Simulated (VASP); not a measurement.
# YSi2 (P6/mmm) in VASP: further runs, part 2 of 4

VASP 6.6.1. The steps go on from the part before.

### Step 3. Single point, PBEsol (21.57 Å³/atom)

INCAR reads:

```
PREC = Accurate
ENCUT = 520
EDIFF = 1E-6
ISMEAR = 1
SIGMA = 0.35
LREAL = F
LASPH = T
NELM = 60
ALGO = Normal
ISIF = 2
LWAVE = F
LCHARG = F
GGA = PS
NBANDS = 16
```

KPOINTS reads:

```
Automatic mesh
0
Gamma
  12 12 12
```

POSCAR reads:

```
YSi2
1.0
    4.1836064597      0.0000000000      0.0000000000
   -2.0918032298      3.6231094736      0.0000000000
    0.0000000000      0.0000000000      4.2685336709
Y Si
1 2
Direct
    0.0000000000      0.0000000000      0.0000000000
    0.3333333333      0.6666666667      0.5000000000
    0.6666666667      0.3333333333      0.5000000000
```

Potentials or basis: VASP PAW PBE potentials, release 64 (Y_sv, Si).

Started as:

```bash
cat potpaw_PBE.64/Y_sv/POTCAR potpaw_PBE.64/Si/POTCAR > POTCAR
mpirun -np 1 vasp_std > vasp.out
```

OUTCAR:

```text
PREC = Accurate
   ENCUT = 520
   EDIFF = 1E-6
   ISMEAR = 1
   LREAL = F
   LASPH = T
   NELM = 60
   ISIF = 2
   GGA = PS

 ion  position               nearest neighbor table
   1  0.000  0.000  0.000-   2 3.22   3 3.22   2 3.22   3 3.22   3 3.22   3 3.22   2 3.22   2 3.22
                             3 3.22   3 3.22   2 3.22   2 3.22
   2  0.333  0.667  0.500-   3 2.42   3 2.42   3 2.42   1 3.22   1 3.22   1 3.22   1 3.22   1 3.22
                             1 3.22
   3  0.667  0.333  0.500-   2 2.42   2 2.42   2 2.42   1 3.22   1 3.22   1 3.22   1 3.22   1 3.22
                             1 3.22

  LATTYP: Found a hexagonal cell.
 ALAT       =     4.1836064597
 C/A-ratio  =     1.0203000000

  Lattice vectors:

 A1 = (   4.1836064597,   0.0000000000,   0.0000000000)
 A2 = (  -2.0918032298,   3.6231094736,   0.0000000000)
 A3 = (   0.0000000000,   0.0000000000,   4.2685336709)

Analysis of symmetry for initial positions (statically):
=====================================================================
 Subroutine PRICEL returns:
 Original cell was already a primitive cell.

 Routine SETGRP: Setting up the symmetry group for a
 hexagonal supercell.

 Subroutine GETGRP returns: Found 24 space group operations
 (whereof 24 operations were pure point group operations)
 out of a pool of 24 trial point group operations.

The static configuration has the point symmetry D_6h.

Analysis of symmetry for dynamics (positions and initial velocities):
=====================================================================
 Subroutine PRICEL returns:
 Original cell was already a primitive cell.

 Routine SETGRP: Setting up the symmetry group for a
 hexagonal supercell.

 Subroutine GETGRP returns: Found 24 space group operations
 (whereof 24 operations were pure point group operations)
 out of a pool of 24 trial point group operations.

The dynamic configuration has the point symmetry D_6h.

 Subroutine INISYM returns: Found 24 space group operations
 (whereof 24 operations are pure point group operations),
[... 114 lines left out ...]
   EFERMI_NEDOS =   21; number of points for ismear=-14 and -15
   IALGO  =     38    algorithm
   IMIX   =      4    mixing-type and parameters
     AMIX     =   0.40;   BMIX     =  1.00
     AMIX_MAG =   1.60;   BMIX_MAG =  1.00
  volume/ion in A,a.u.               =      21.57       145.54
  Fermi-wavevector in a.u.,A,eV,Ry     =   1.088151  2.056307 16.110276  1.184072
  Thomas-Fermi vector in A             =   2.224326
   LORBIT       =      0    0 simple, 1 ext, 2 COOP (PROOUT), +10 PAW based schemes
   GGA     = PS    functional components
   LHFCALC =     F    Hartree Fock is set to
   AEXX    =    0.0000 exact exchange contribution
   IVDW    =     0    specifies the selected vdW correction
   LEPSILON=     F    determine dielectric tensor
   LRPA    =     F    only Hartree local field effects (RPA)
 non-spin polarized calculation
 Methfessel and Paxton  Order N= 1 SIGMA  =   0.35
  energy-cutoff  :      520.00
  volume of cell :       64.70
 maximum number of plane-waves:      1762
 NGX is ok and might be reduce to    32
   NGX = 15   NGY = 15   NGZ = 15

 number of electron      19.0000000 magnetization

 Free energy of the ion-electron system (eV)
  ---------------------------------------------------
  ext. energy  EPLUGINS =         0.00000000
  ---------------------------------------------------
  free energy    TOTEN  =       -19.84004392 eV

  energy without entropy =      -19.83621572  energy(sigma->0) =      -19.83876786

 E-fermi :   5.9718     XC(G=0): -10.1465

 val. band max:        5.9618356935   @ k =   0.0833   0.0000   0.3333
 cond. band min:       5.9739237786   @ k =   0.0833   0.0000   0.2500
 fundamental gap:      0.0120880851
 Fermi energy:         5.9717952822

 k-point     1 :       0.0000    0.0000    0.0000
  band No.  band energies     occupation
      1     -37.1177      2.00000
      2     -17.0965      2.00000
      3     -17.0781      2.00000
      4     -17.0781      2.00000
      5      -5.5512      2.00000
      6       2.9782      2.00000
[... 433 lines left out ...]
      3     -17.0968      2.00000
      4     -17.0885      2.00000
      5      -4.3444      2.00000
      6      -0.8792      2.00000
[... 8 lines left out ...]
     15       9.8296     -0.00000
     16      10.5757     -0.00000

 [... further k-points ...]
[... 5 lines left out ...]
  --------------------------------------------------------------------------------------
  -------------------------------------------------------------------------------------
  Total       -3.3717813     -3.3717813     -4.7870926     -0.0000000     -0.0000000      0.0000000
  in kB      -83.4947140    -83.4947140   -118.5417733     -0.0000000     -0.0000000      0.0000000
  external PRESSURE =     -95.1770671 kB  Pullay stress =       0.0000000 kB

 VOLUME and BASIS-vectors are now :
 -----------------------------------------------------------------------------
  energy-cutoff  :      520.00
  volume of cell :       64.70
      direct lattice vectors                 reciprocal lattice vectors
     4.183606460  0.000000000  0.000000000     0.239028219  0.138003006  0.000000000
    -2.091803230  3.623109474  0.000000000     0.000000000  0.276006013  0.000000000
     0.000000000  0.000000000  4.268533671     0.000000000  0.000000000  0.234272487

 POSITION                                       TOTAL-FORCE (eV/Angst)
 -----------------------------------------------------------------------------------
      0.00000      0.00000      0.00000        -0.000000      0.000000      0.000000
     -0.00000      2.41541      2.13427        -0.000000      0.000000      0.000000
      2.09180      1.20770      2.13427         0.000000      0.000000      0.000000
 -----------------------------------------------------------------------------------
    total drift:                                0.000000     -0.000000      0.000000

  FREE ENERGIE OF THE ION-ELECTRON SYSTEM (eV)
  ---------------------------------------------------
  free  energy   TOTEN  =       -19.8400439242 eV

  energy  without entropy=      -19.8362157244  energy(sigma->0) =      -19.83876786
```

OSZICAR:

```text
N       E                     dE             d eps       ncg     rms          rms(c)
DAV:   1     0.440584192482E+02    0.44058E+02   -0.85825E+03  4256   0.105E+03
DAV:   2    -0.184275041954E+02   -0.62486E+02   -0.60858E+02  5632   0.195E+02
DAV:   3    -0.208804479769E+02   -0.24529E+01   -0.24335E+01  6792   0.283E+01
DAV:   4    -0.209309985144E+02   -0.50551E-01   -0.50540E-01  5408   0.407E+00
DAV:   5    -0.209319846190E+02   -0.98610E-03   -0.98607E-03  6712   0.490E-01    0.199E+01
DAV:   6    -0.199499364185E+02    0.98205E+00   -0.22112E+00  5368   0.624E+00    0.151E+01
DAV:   7    -0.198622657055E+02    0.87671E-01   -0.95163E-01  6136   0.429E+00    0.558E+00
DAV:   8    -0.198492368178E+02    0.13029E-01   -0.35215E-01  5040   0.256E+00    0.500E-01
DAV:   9    -0.198413369175E+02    0.78999E-02   -0.82252E-02  4960   0.117E+00    0.325E-01
DAV:  10    -0.198400270664E+02    0.13099E-02   -0.84164E-03  4968   0.453E-01    0.200E-01
DAV:  11    -0.198400481813E+02   -0.21115E-04   -0.37419E-04  5264   0.135E-01    0.104E-01
DAV:  12    -0.198400423455E+02    0.58357E-05   -0.35801E-05  5352   0.475E-02    0.368E-02
DAV:  13    -0.198400447260E+02   -0.23805E-05   -0.68455E-06  5432   0.145E-02    0.127E-02
DAV:  14    -0.198400439242E+02    0.80184E-06   -0.55419E-06  5104   0.111E-02
   1 F= -.19840044E+02 E0= -.19838768E+02  d E =-.382820E-02
```

Run time: 43 s. Hardware: 1 thread of Intel Xeon 6975P-C (Granite Rapids), shared host; peak memory 0.29 GiB.

Results:

```yaml
Free_energy: -19.8400 eV
Pressure: -9.5 GPa
Band_gap_on_the_k_mesh: zero (an odd number of electrons rules out a gap without spin polarisation)
```

Caveat: the cell stands under tension; so wide a smearing shifts energies and pressures; the PAW data sets were made with another functional, which shifts forces and pressure a little.

### Step 4. Single point, PBEsol (21.57 Å³/atom)

INCAR reads:

```
PREC = Accurate
ENCUT = 520
EDIFF = 1E-6
ISMEAR = 1
SIGMA = 0.35
LREAL = False
LASPH = True
NELM = 60
ALGO = Normal
ISIF = 2
LWAVE = False
LCHARG = False
GGA = PS
NBANDS = 16
```

KPOINTS reads:

```
regular mesh
0
Gamma
  12 12 12
```

POSCAR reads:

```
YSi2
1.0
    4.3992409107      0.0000000000      0.0000000000
   -2.1996204553      3.8098543860      0.0000000000
    0.0000000000      0.0000000000      3.8603338991
Y Si
1 2
Direct
    0.0000000000      0.0000000000      0.0000000000
    0.3333333333      0.6666666667      0.5000000000
    0.6666666667      0.3333333333      0.5000000000
```

Started as:

```bash
cat potpaw_PBE.64/Y_sv/POTCAR potpaw_PBE.64/Si/POTCAR > POTCAR
mpirun -np 1 vasp_std > vasp.out
```

Run time: 52 s. Hardware: 1 thread of Intel Xeon 6975P-C (Granite Rapids), shared host; peak memory 0.3 GiB.

Results (log left out):

```yaml
Free_energy: -19.7446 eV
Pressure: -10.2 GPa
Band_gap_on_the_k_mesh: zero (an odd number of electrons rules out a gap without spin polarisation)
```

Stress tensor (GPa, compression positive):
```
-12.83   0.00   0.00
  0.00 -12.83   0.00
  0.00   0.00  -4.86
```

Levels at points of the mesh, in eV from the Fermi level:
```csv
k point,band 7,band 8,band 9,band 10,band 11,band 12
"(0.00, 0.00, 0.00)",-3.17,-2.46,-1.00,-0.74,0.91,0.91
"(0.50, 0.00, 0.00)",-3.48,-2.51,-1.20,1.66,1.98,2.12
"(0.00, 0.00, 0.50)",-2.08,-2.08,-1.42,-1.10,-1.10,0.66
"(0.50, 0.00, 0.50)",-3.90,-2.99,-2.93,-0.41,2.87,3.00
```

Caveat: the cell stands under tension; so wide a smearing shifts energies and pressures; the PAW data sets were made with another functional, which shifts forces and pressure a little.

(Part 2 of 4 ends here.)
